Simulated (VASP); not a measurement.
# SbAs (R3m) in VASP: a series of runs

The runs below take SbAs through single point, relaxation of the atoms, with r2SCAN.

Everything below comes from runs of VASP 6.6.1. Logs are shortened: lines on timing, memory, paths and dates and some standing lists are left out, and cuts for length are marked.

### 1 The crystal as given

Symmetry: R3m, No. 160, trigonal system. The conventional cell has a = 4.065 Å, b = 4.065 Å, c = 11.150 Å, α = 90.00°, β = 90.00°, γ = 120.00°. Sb (site symmetry 3m) is surrounded by 3 As at 2.72 Å. Around As (site symmetry 3m) lie 3 Sb at 2.72 Å.

The cell is a database's computed one.

### 2 Single point, r2SCAN

File POSCAR:

```
SbAs
1.0
    2.0327140216      1.1735879875      3.7165940000
   -2.0327140216      1.1735879875      3.7165940000
    0.0000000000     -2.3471759751      3.7165940000
Sb As
1 1
Direct
    0.2283872755      0.2283872755      0.2283872755
    0.7716107245      0.7716107245      0.7716107245
```

File INCAR.step1:

```
ALGO = Normal
EDIFF = 1E-4
ENCUT = 520
GGA = PE
ISMEAR = -1
LASPH = True
LCHARG = False
LREAL = False
LWAVE = True
NBANDS = 12
NELM = 60
PREC = Accurate
SIGMA = 0.1
```

File INCAR.step2:

```
ALGO = Normal
EDIFF = 1E-6
ENCUT = 520
ISIF = 2
ISMEAR = -1
ISTART = 1
LASPH = True
LCHARG = True
LELF = True
LMIXTAU = True
LREAL = False
LVHAR = True
LWAVE = False
METAGGA = R2SCAN
NBANDS = 12
NELM = 60
PREC = Accurate
SIGMA = 0.1
```

File KPOINTS:

```
k-points
0
Gamma
  6 6 6
```

Potentials or basis: VASP PAW PBE potentials, release 64 (Sb, As).

On the command line:

```bash
$ cat potpaw_PBE.64/Sb/POTCAR potpaw_PBE.64/As/POTCAR > POTCAR
$ cp INCAR.step1 INCAR
$ mpirun -np 1 vasp_std > vasp.out
$ cp INCAR.step2 INCAR
$ mpirun -np 1 vasp_std > vasp.out
```

OUTCAR:

```text
EDIFF = 1E-6
   ENCUT = 520
   ISIF = 2
   ISMEAR = -1
   ISTART = 1
   LASPH = True
   LREAL = False
   METAGGA = R2SCAN
   NELM = 60
   PREC = Accurate

 ion  position               nearest neighbor table
   1  0.228  0.228  0.228-   2 2.72   2 2.72   2 2.72   2 3.31   2 3.31   2 3.31
   2  0.772  0.772  0.772-   1 2.72   1 2.72   1 2.72   1 3.31   1 3.31   1 3.31

  LATTYP: Found a trigonal (rhomboedric) cell.
 ALAT       =     4.3957145061
 COS(alpha) =     0.5723154069

  Lattice vectors:

 A1 = (   2.0327140216,   1.1735879875,   3.7165940000)
 A2 = (  -2.0327140216,   1.1735879875,   3.7165940000)
 A3 = (   0.0000000000,  -2.3471759751,   3.7165940000)

Analysis of symmetry for initial positions (statically):
=====================================================================
 Subroutine PRICEL returns:
 Original cell was already a primitive cell.

 Routine SETGRP: Setting up the symmetry group for a
 trigonal (rhombohedral) supercell.

 Subroutine GETGRP returns: Found  6 space group operations
 (whereof  6 operations were pure point group operations)
 out of a pool of 12 trial point group operations.

The static configuration has the point symmetry C_3v.

Analysis of symmetry for dynamics (positions and initial velocities):
=====================================================================
 Subroutine PRICEL returns:
 Original cell was already a primitive cell.

 Routine SETGRP: Setting up the symmetry group for a
 trigonal (rhombohedral) supercell.

 Subroutine GETGRP returns: Found  6 space group operations
 (whereof  6 operations were pure point group operations)
 out of a pool of 12 trial point group operations.

The dynamic configuration has the point symmetry C_3v.

 Subroutine INISYM returns: Found  6 space group operations
 (whereof  6 operations are pure point group operations),
 and found     1 'primitive' translations

----------------------------------------------------------------------------------------

                                     Primitive cell

  volume of cell :      53.1971

  direct lattice vectors                    reciprocal lattice vectors
     2.032714022  1.173587987  3.716594000     0.245976559  0.142014632  0.089687852
    -2.032714022  1.173587987  3.716594000    -0.245976559  0.142014632  0.089687852
     0.000000000 -2.347175975  3.716594000     0.000000000 -0.284029265  0.089687852

  length of vectors
     4.395714506  4.395714506  4.395714506     0.297853209  0.297853209  0.297853209

  position of ions in fractional coordinates (direct lattice)
     0.228387275  0.228387275  0.228387275
     0.771610725  0.771610725  0.771610725

  ion indices of the primitive-cell ions
   primitive index   ion index
                 1           1
                 2           2

----------------------------------------------------------------------------------------

 KPOINTS: k-points

Automatic generation of k-mesh.
 Grid dimensions read from file:
 generate k-points for:    6    6    6

 Generating k-lattice:

  Cartesian coordinates                     Fractional coordinates (reciprocal lattice)
     0.040996093  0.023669105  0.014947975     0.166666667  0.000000000  0.000000000
    -0.040996093  0.023669105  0.014947975     0.000000000  0.166666667  0.000000000
     0.000000000 -0.047338211  0.014947975     0.000000000  0.000000000  0.166666667

  Length of vectors
     0.049642202  0.049642202  0.049642202

  Shift w.r.t. Gamma in fractional coordinates (k-lattice)
     0.000000000  0.000000000  0.000000000

 Subroutine IBZKPT returns following result:
 ===========================================

 Found     32 irreducible k-points:

 Following reciprocal coordinates:
            Coordinates               Weight
  0.000000  0.000000  0.000000      1.000000
  0.166667  0.000000  0.000000      6.000000
  0.333333 -0.000000  0.000000      6.000000
  0.500000 -0.000000  0.000000      3.000000
  0.166667  0.166667  0.000000      6.000000
  0.333333  0.166667  0.000000     12.000000
[... 16 lines left out ...]
  0.500000  0.500000  0.166667      6.000000
 -0.333333  0.500000  0.166667     12.000000
 [... further k-points ...]
   k-points           NKPTS =     32   k-points in BZ     NKDIM =     32   number of bands    NBANDS=     12
   number of dos      NEDOS =    301   number of ions     NIONS =      2
   total plane-waves  NPLWV =  46656
   dimension x,y,z NGX =    36 NGY =   36 NGZ =   36
   dimension x,y,z NGXF=    72 NGYF=   72 NGZF=   72
   ions per type =               1   1
   NGX,Y,Z   is equivalent  to a cutoff of  13.62, 13.62, 13.62 a.u.
   NGXF,Y,Z  is equivalent  to a cutoff of  27.23, 27.23, 27.23 a.u.
 SYSTEM =  unknown system
   PREC   = accura    normal or accurate (medium, high low for compatibility)
   ISTART =      1    job   : 0-new  1-cont  2-samecut
   ICHARG =      0    charge: 1-file 2-atom 10-const
   ISPIN  =      1    spin polarized calculation?
   LNONCOLLINEAR =      F non collinear calculations
   LSORBIT =      F    spin-orbit coupling
   LASPH  =      T    aspherical Exc in radial PAW
   ENCUT  =  520.0 eV  38.22 Ry    6.18 a.u.   8.17  8.17  8.17*2*pi/ulx,y,z
   NELM   =     60;   NELMIN=  2; NELMDL=  0     # of ELM steps
   EDIFF  = 0.1E-05   stopping-criterion for ELM
   LREAL  =      F    real-space projection
   EDIFFG = 0.1E-04   stopping-criterion for IOM
   NSW    =      0    number of steps for IOM
   IBRION =     -1    ionic relax: 0-MD 1-quasi-New 2-CG
   NFREE  =      0    steps in history (QN), initial steepest desc. (CG)
   ISIF   =      2    stress and relaxation
   ISYM   =      2    0-nonsym 1-usesym 2-fastsym
   POTIM  = 0.5000    time-step for ionic-motion
   TEBEG  =    0.0;   TEEND  =   0.0 temperature during run
   PSTRESS=    0.0 pullay stress
   NELECT =      10.0000    total number of electrons
   NUPDOWN=      -1.0000    fix difference up-down
   EMIN   =  10.00;   EMAX   =-10.00  energy-range for DOS
   EFERMI =   0.00;   METHOD = LEGACY
   ISMEAR =    -1;   SIGMA  =   0.10  broadening in eV -4-tet -1-fermi 0-gaus
   EFERMI_NEDOS =   21; number of points for ismear=-14 and -15
   IALGO  =     38    algorithm
   IMIX   =      4    mixing-type and parameters
     AMIX     =   0.40;   BMIX     =  1.00
     AMIX_MAG =   1.60;   BMIX_MAG =  1.00
  volume/ion in A,a.u.               =      26.60       179.50
  Fermi-wavevector in a.u.,A,eV,Ry     =   0.937804  1.772193 11.966001  0.879476
  Thomas-Fermi vector in A             =   2.064952
   LORBIT       =      0    0 simple, 1 ext, 2 COOP (PROOUT), +10 PAW based schemes
   METAGGA = R2SCAN    functional components
   LHFCALC =     F    Hartree Fock is set to
   AEXX    =    0.0000 exact exchange contribution
   IVDW    =     0    specifies the selected vdW correction
   LEPSILON=     F    determine dielectric tensor
   LRPA    =     F    only Hartree local field effects (RPA)
 non-spin polarized calculation
  energy-cutoff  :      520.00
  volume of cell :       53.20
 maximum number of plane-waves:      1448
 NGX is ok and might be reduce to    36
   NGX = 17   NGY = 17   NGZ = 17

 number of electron      10.0000000 magnetization

 Free energy of the ion-electron system (eV)
  ---------------------------------------------------
  ext. energy  EPLUGINS =         0.00000000
  ---------------------------------------------------
  free energy    TOTEN  =       -40.44711995 eV

  energy without entropy =      -40.44119843  energy(sigma->0) =      -40.44415919

 E-fermi :   6.1010     XC(G=0): -10.0290

 val. band max:        6.0673288207   @ k =   0.3333   0.1667   0.1667
 cond. band min:       6.7596580881   @ k =   0.5000  -0.0000   0.0000
 fundamental gap:      0.6923292674
 Fermi energy:         6.1010393526

 k-point     1 :       0.0000    0.0000    0.0000
  band No.  band energies     occupation
      1      -8.1696      2.00000
      2       0.5191      2.00000
      3       3.6840      2.00000
      4       4.0457      2.00000
      5       4.0457      2.00000
      6       7.9938      0.00000
      7       9.0326      0.00000
      8       9.0326      0.00000
      9      12.5288      0.00000
     10      12.5288      0.00000
     11      12.8767      0.00000
     12      14.2921      0.00000

 k-point     2 :       0.1667    0.0000    0.0000
  band No.  band energies     occupation
      1      -7.8372      2.00000
      2      -0.6153      2.00000
      3       3.6453      2.00000
      4       3.8797      2.00000
      5       4.3449      2.00000
      6       7.9726      0.00000
      7       8.4664      0.00000
      8       8.5856      0.00000
      9      11.6016      0.00000
     10      12.2695      0.00000
     11      12.6664      0.00000
     12      16.0942      0.00000

 k-point     3 :       0.3333   -0.0000    0.0000
  band No.  band energies     occupation
      1      -6.8884      2.00000
      2      -2.7281      2.00000
      3       3.5167      2.00000
      4       3.6075      2.00000
      5       5.0521      1.99994
      6       6.8389      0.00125
      7       7.3769      0.00001
      8       7.7031      0.00000
      9      12.5901      0.00000
     10      13.5920      0.00000
     11      14.4401      0.00000
     12      17.7533      0.00000
[... 286 lines left out ...]
 k-point    23 :       0.5000    0.5000    0.1667
  band No.  band energies     occupation
      1      -6.1912      2.00000
      2      -2.7430      2.00000
      3       0.5072      2.00000
      4       2.4928      2.00000
      5       3.1470      2.00000
      6       8.4309      0.00000
      7      10.2826      0.00000
      8      11.7827      0.00000
      9      12.1345      0.00000
     10      16.4667      0.00000
     11      16.6020      0.00000
     12      17.0576      0.00000

 k-point    24 :      -0.3333    0.5000    0.1667
  band No.  band energies     occupation
      1      -5.6243      2.00000
      2      -3.3178      2.00000
      3       0.4324      2.00000
      4       1.3415      2.00000
      5       4.0246      2.00000
      6       8.2867      0.00000
      7       9.8893      0.00000
      8      12.0916      0.00000
      9      12.5838      0.00000
     10      14.4264      0.00000
     11      17.0279      0.00000
     12      18.2120      0.00000

 [... further k-points ...]
[... 5 lines left out ...]
  --------------------------------------------------------------------------------------
  -------------------------------------------------------------------------------------
  Total        0.0481987      0.0481987      0.0031611      0.0000000     -0.0000000      0.0000000
  in kB        1.4516366      1.4516366      0.0952057      0.0000000     -0.0000000      0.0000000
  external PRESSURE =       0.9994929 kB  Pullay stress =       0.0000000 kB

 VOLUME and BASIS-vectors are now :
 -----------------------------------------------------------------------------
  energy-cutoff  :      520.00
  volume of cell :       53.20
      direct lattice vectors                 reciprocal lattice vectors
     2.032714022  1.173587987  3.716594000     0.245976559  0.142014632  0.089687852
    -2.032714022  1.173587987  3.716594000    -0.245976559  0.142014632  0.089687852
     0.000000000 -2.347175975  3.716594000     0.000000000 -0.284029265  0.089687852

 POSITION                                       TOTAL-FORCE (eV/Angst)
 -----------------------------------------------------------------------------------
      0.00000     -0.00000      2.54647         0.000000     -0.000000      0.041462
      0.00000     -0.00000      8.60329         0.000000      0.000000     -0.041462
 -----------------------------------------------------------------------------------
    total drift:                               -0.000000     -0.000000      0.000528

  FREE ENERGIE OF THE ION-ELECTRON SYSTEM (eV)
  ---------------------------------------------------
  free  energy   TOTEN  =       -40.4471199479 eV

  energy  without entropy=      -40.4411984298  energy(sigma->0) =      -40.44415919
```

Run time: 38 s. Hardware: 1 thread of Intel Xeon 6975P-C (Granite Rapids), shared host; peak memory 0.21 GiB.

What came out:

* Free energy: -40.4471 eV
* Pressure: 0.1 GPa
* Largest force: 0.041 eV/Å
* Band gap on the k mesh: none (metal or under the smearing width)

Forces on the atoms (eV/Å):
```
Sb   0.000  0.000  0.041
As   0.000  0.000 -0.041
```

Stress tensor (GPa, compression positive):
```
0.15 0.00 0.00
0.00 0.15 0.00
0.00 0.00 0.01
```

Levels at points of the mesh, in eV from the Fermi level:
| k point | band 1 | band 2 | band 3 | band 4 | band 5 | band 6 | band 7 | band 8 | band 9 | band 10 |
| --- | --- | --- | --- | --- | --- | --- | --- | --- | --- | --- |
| (0.00, 0.00, 0.00) | -14.27 | -5.58 | -2.42 | -2.06 | -2.06 | 1.89 | 2.93 | 2.93 | 6.43 | 6.43 |
| (0.50, 0.00, 0.00) | -12.01 | -10.28 | -2.61 | -2.56 | -0.36 | -0.21 | 0.66 | 1.21 | 8.37 | 8.86 |
| (0.50, 0.50, 0.00) | -11.90 | -8.95 | -5.66 | -4.01 | -3.96 | 1.75 | 5.25 | 6.34 | 7.02 | 9.92 |
| (0.50, 0.50, 0.50) | -13.04 | -9.51 | -1.72 | -1.72 | -0.50 | 0.71 | 0.71 | 1.67 | 7.72 | 9.74 |

Caveat: the PAW data sets were made with another functional, which shifts forces and pressure a little.

### 3 Relaxation of the atoms, r2SCAN

File POSCAR:

```
SbAs
1.0
    2.0327140000      1.1735880000      3.7165940000
   -2.0327140000      1.1735880000      3.7165940000
    0.0000000000     -2.3471760000      3.7165940000
Sb As
1 1
Direct
    0.2290980000      0.2290980000      0.2290980000
    0.7709000000      0.7709000000      0.7709000000
```

File INCAR.step1:

```
SYSTEM = SbAs
ALGO = Normal ; EDIFF = 1E-4
ENCUT = 520 ; GGA = PE
ISMEAR = -1 ; LASPH = .TRUE.
LCHARG = .FALSE. ; LREAL = .FALSE.
LWAVE = .TRUE. ; NELM = 60
PREC = Accurate ; SIGMA = 0.1
```

File INCAR.step2:

```
SYSTEM = SbAs
ALGO = Normal ; EDIFF = 1E-6
EDIFFG = -0.01 ; ENCUT = 520
IBRION = 2 ; ISIF = 2
ISMEAR = -1 ; ISTART = 1
LASPH = .TRUE. ; LCHARG = .FALSE.
LMIXTAU = .TRUE. ; LREAL = .FALSE.
LWAVE = .FALSE. ; METAGGA = R2SCAN
NELM = 60 ; NSW = 60
PREC = Accurate ; SIGMA = 0.1
```

File KPOINTS:

```
k-points
0
G
  6 6 6
  0 0 0
```

Potentials or basis: VASP PAW PBE potentials, release 64 (Sb, As).

On the command line:

```bash
$ cat potpaw_PBE.64/Sb/POTCAR potpaw_PBE.64/As/POTCAR > POTCAR
$ cp INCAR.step1 INCAR
$ mpirun -np 1 vasp_std > vasp.out
$ cp INCAR.step2 INCAR
$ mpirun -np 1 vasp_std > vasp.out
```

OUTCAR:

```text
SYSTEM = SbAs
   EDIFF = 1E-6
   EDIFFG = -0.01
   ENCUT = 520
   IBRION = 2
   ISIF = 2
   ISMEAR = -1
   ISTART = 1
   LASPH = .TRUE.
   LREAL = .FALSE.
   METAGGA = R2SCAN
   NELM = 60
   NSW = 60
   PREC = Accurate

 ion  position               nearest neighbor table
   1  0.229  0.229  0.229-   2 2.73   2 2.73   2 2.73   2 3.30   2 3.30   2 3.30
   2  0.771  0.771  0.771-   1 2.73   1 2.73   1 2.73   1 3.30   1 3.30   1 3.30

  LATTYP: Found a trigonal (rhomboedric) cell.
 ALAT       =     4.3957144994
 COS(alpha) =     0.5723154030

  Lattice vectors:

 A1 = (   2.0327140000,   1.1735880000,   3.7165940000)
 A2 = (  -2.0327140000,   1.1735880000,   3.7165940000)
 A3 = (   0.0000000000,  -2.3471760000,   3.7165940000)

Analysis of symmetry for initial positions (statically):
=====================================================================
 Subroutine PRICEL returns:
 Original cell was already a primitive cell.

 Routine SETGRP: Setting up the symmetry group for a
 trigonal (rhombohedral) supercell.

 Subroutine GETGRP returns: Found  6 space group operations
 (whereof  6 operations were pure point group operations)
 out of a pool of 12 trial point group operations.

The static configuration has the point symmetry C_3v.

[... 170 lines left out ...]
  Total       -0.0319102     -0.0319102     -0.1355294      0.0000000      0.0000000      0.0000000
  in kB       -0.9610629     -0.9610629     -4.0818382      0.0000000      0.0000000      0.0000000
  external PRESSURE =      -2.0013213 kB  Pullay stress =       0.0000000 kB
[... 59 lines left out ...]
--------------------------------------- Ionic step        3  -------------------------------------------

 number of electron      10.0000000 magnetization

 Free energy of the ion-electron system (eV)
  ---------------------------------------------------
  ext. energy  EPLUGINS =         0.00000000
  ---------------------------------------------------
  free energy    TOTEN  =       -40.44723843 eV

  energy without entropy =      -40.44129725  energy(sigma->0) =      -40.44426784

 E-fermi :   6.0980     XC(G=0): -10.0311

 val. band max:        6.0645742214   @ k =   0.3333   0.1667   0.1667
 cond. band min:       6.7411740201   @ k =   0.5000   0.0000   0.0000
 fundamental gap:      0.6765997987
 Fermi energy:         6.0980277701

 k-point     1 :       0.0000    0.0000    0.0000
  band No.  band energies     occupation
      1      -8.1623      2.00000
      2       0.5126      2.00000
      3       3.6695      2.00000
      4       4.0555      2.00000
      5       4.0555      2.00000
      6       8.0202      0.00000
      7       9.0383      0.00000
      8       9.0383      0.00000
      9      12.5202      0.00000
[... 265 lines left out ...]
 k-point    24 :      -0.3333    0.5000    0.1667
  band No.  band energies     occupation
      1      -5.6143      2.00000
      2      -3.3140      2.00000
      3       0.4290      2.00000
      4       1.3416      2.00000
      5       4.0227      2.00000
      6       8.2839      0.00000
      7       9.8938      0.00000
      8      12.0891      0.00000
      9      12.5705      0.00000

 [... further k-points ...]
[... 5 lines left out ...]
  --------------------------------------------------------------------------------------
  -------------------------------------------------------------------------------------
  Total        0.0192836      0.0192836     -0.0474341      0.0000000      0.0000000      0.0000000
  in kB        0.5807781      0.5807781     -1.4286081      0.0000000      0.0000000      0.0000000
  external PRESSURE =      -0.0890173 kB  Pullay stress =       0.0000000 kB
[... 17 lines left out ...]
  FREE ENERGIE OF THE ION-ELECTRON SYSTEM (eV)
  ---------------------------------------------------
  free  energy   TOTEN  =       -40.4472384309 eV

  energy  without entropy=      -40.4412972475  energy(sigma->0) =      -40.44426784

 reached required accuracy - stopping structural energy minimisation
```

Wall time 52 s (1 thread of Intel Xeon 6975P-C (Granite Rapids), shared host); peak memory 0.22 GiB.

What came out:

- Free energy: -40.4472 eV
- Energy gained by relaxing: 0.2 meV/atom
- Ionic steps: 3
- Pressure after relaxing: 0.0 GPa
- Band gap on the k mesh: none (metal or under the smearing width)

Stress tensor (GPa, compression positive):
```
 0.06  0.00  0.00
 0.00  0.06  0.00
 0.00  0.00 -0.14
```

The path:
```csv
step,energy change (eV),largest force (eV/Å),pressure (GPa)
1,0.0000,0.0689,-0.20
2,-0.0003,0.0234,-0.07
3,-0.0004,0.0004,-0.01
```

Final structure:
```
Sb As
1.0
     2.03271    1.17359    3.71659
    -2.03271    1.17359    3.71659
     0.00000   -2.34718    3.71659
Sb As
1 1
Direct
  0.22865 0.22865 0.22865
  0.77135 0.77135 0.77135
```

Caveat: the PAW data sets were made with another functional, which shifts forces and pressure a little. Spin-orbit coupling is left out, which matters for the levels of Sb.
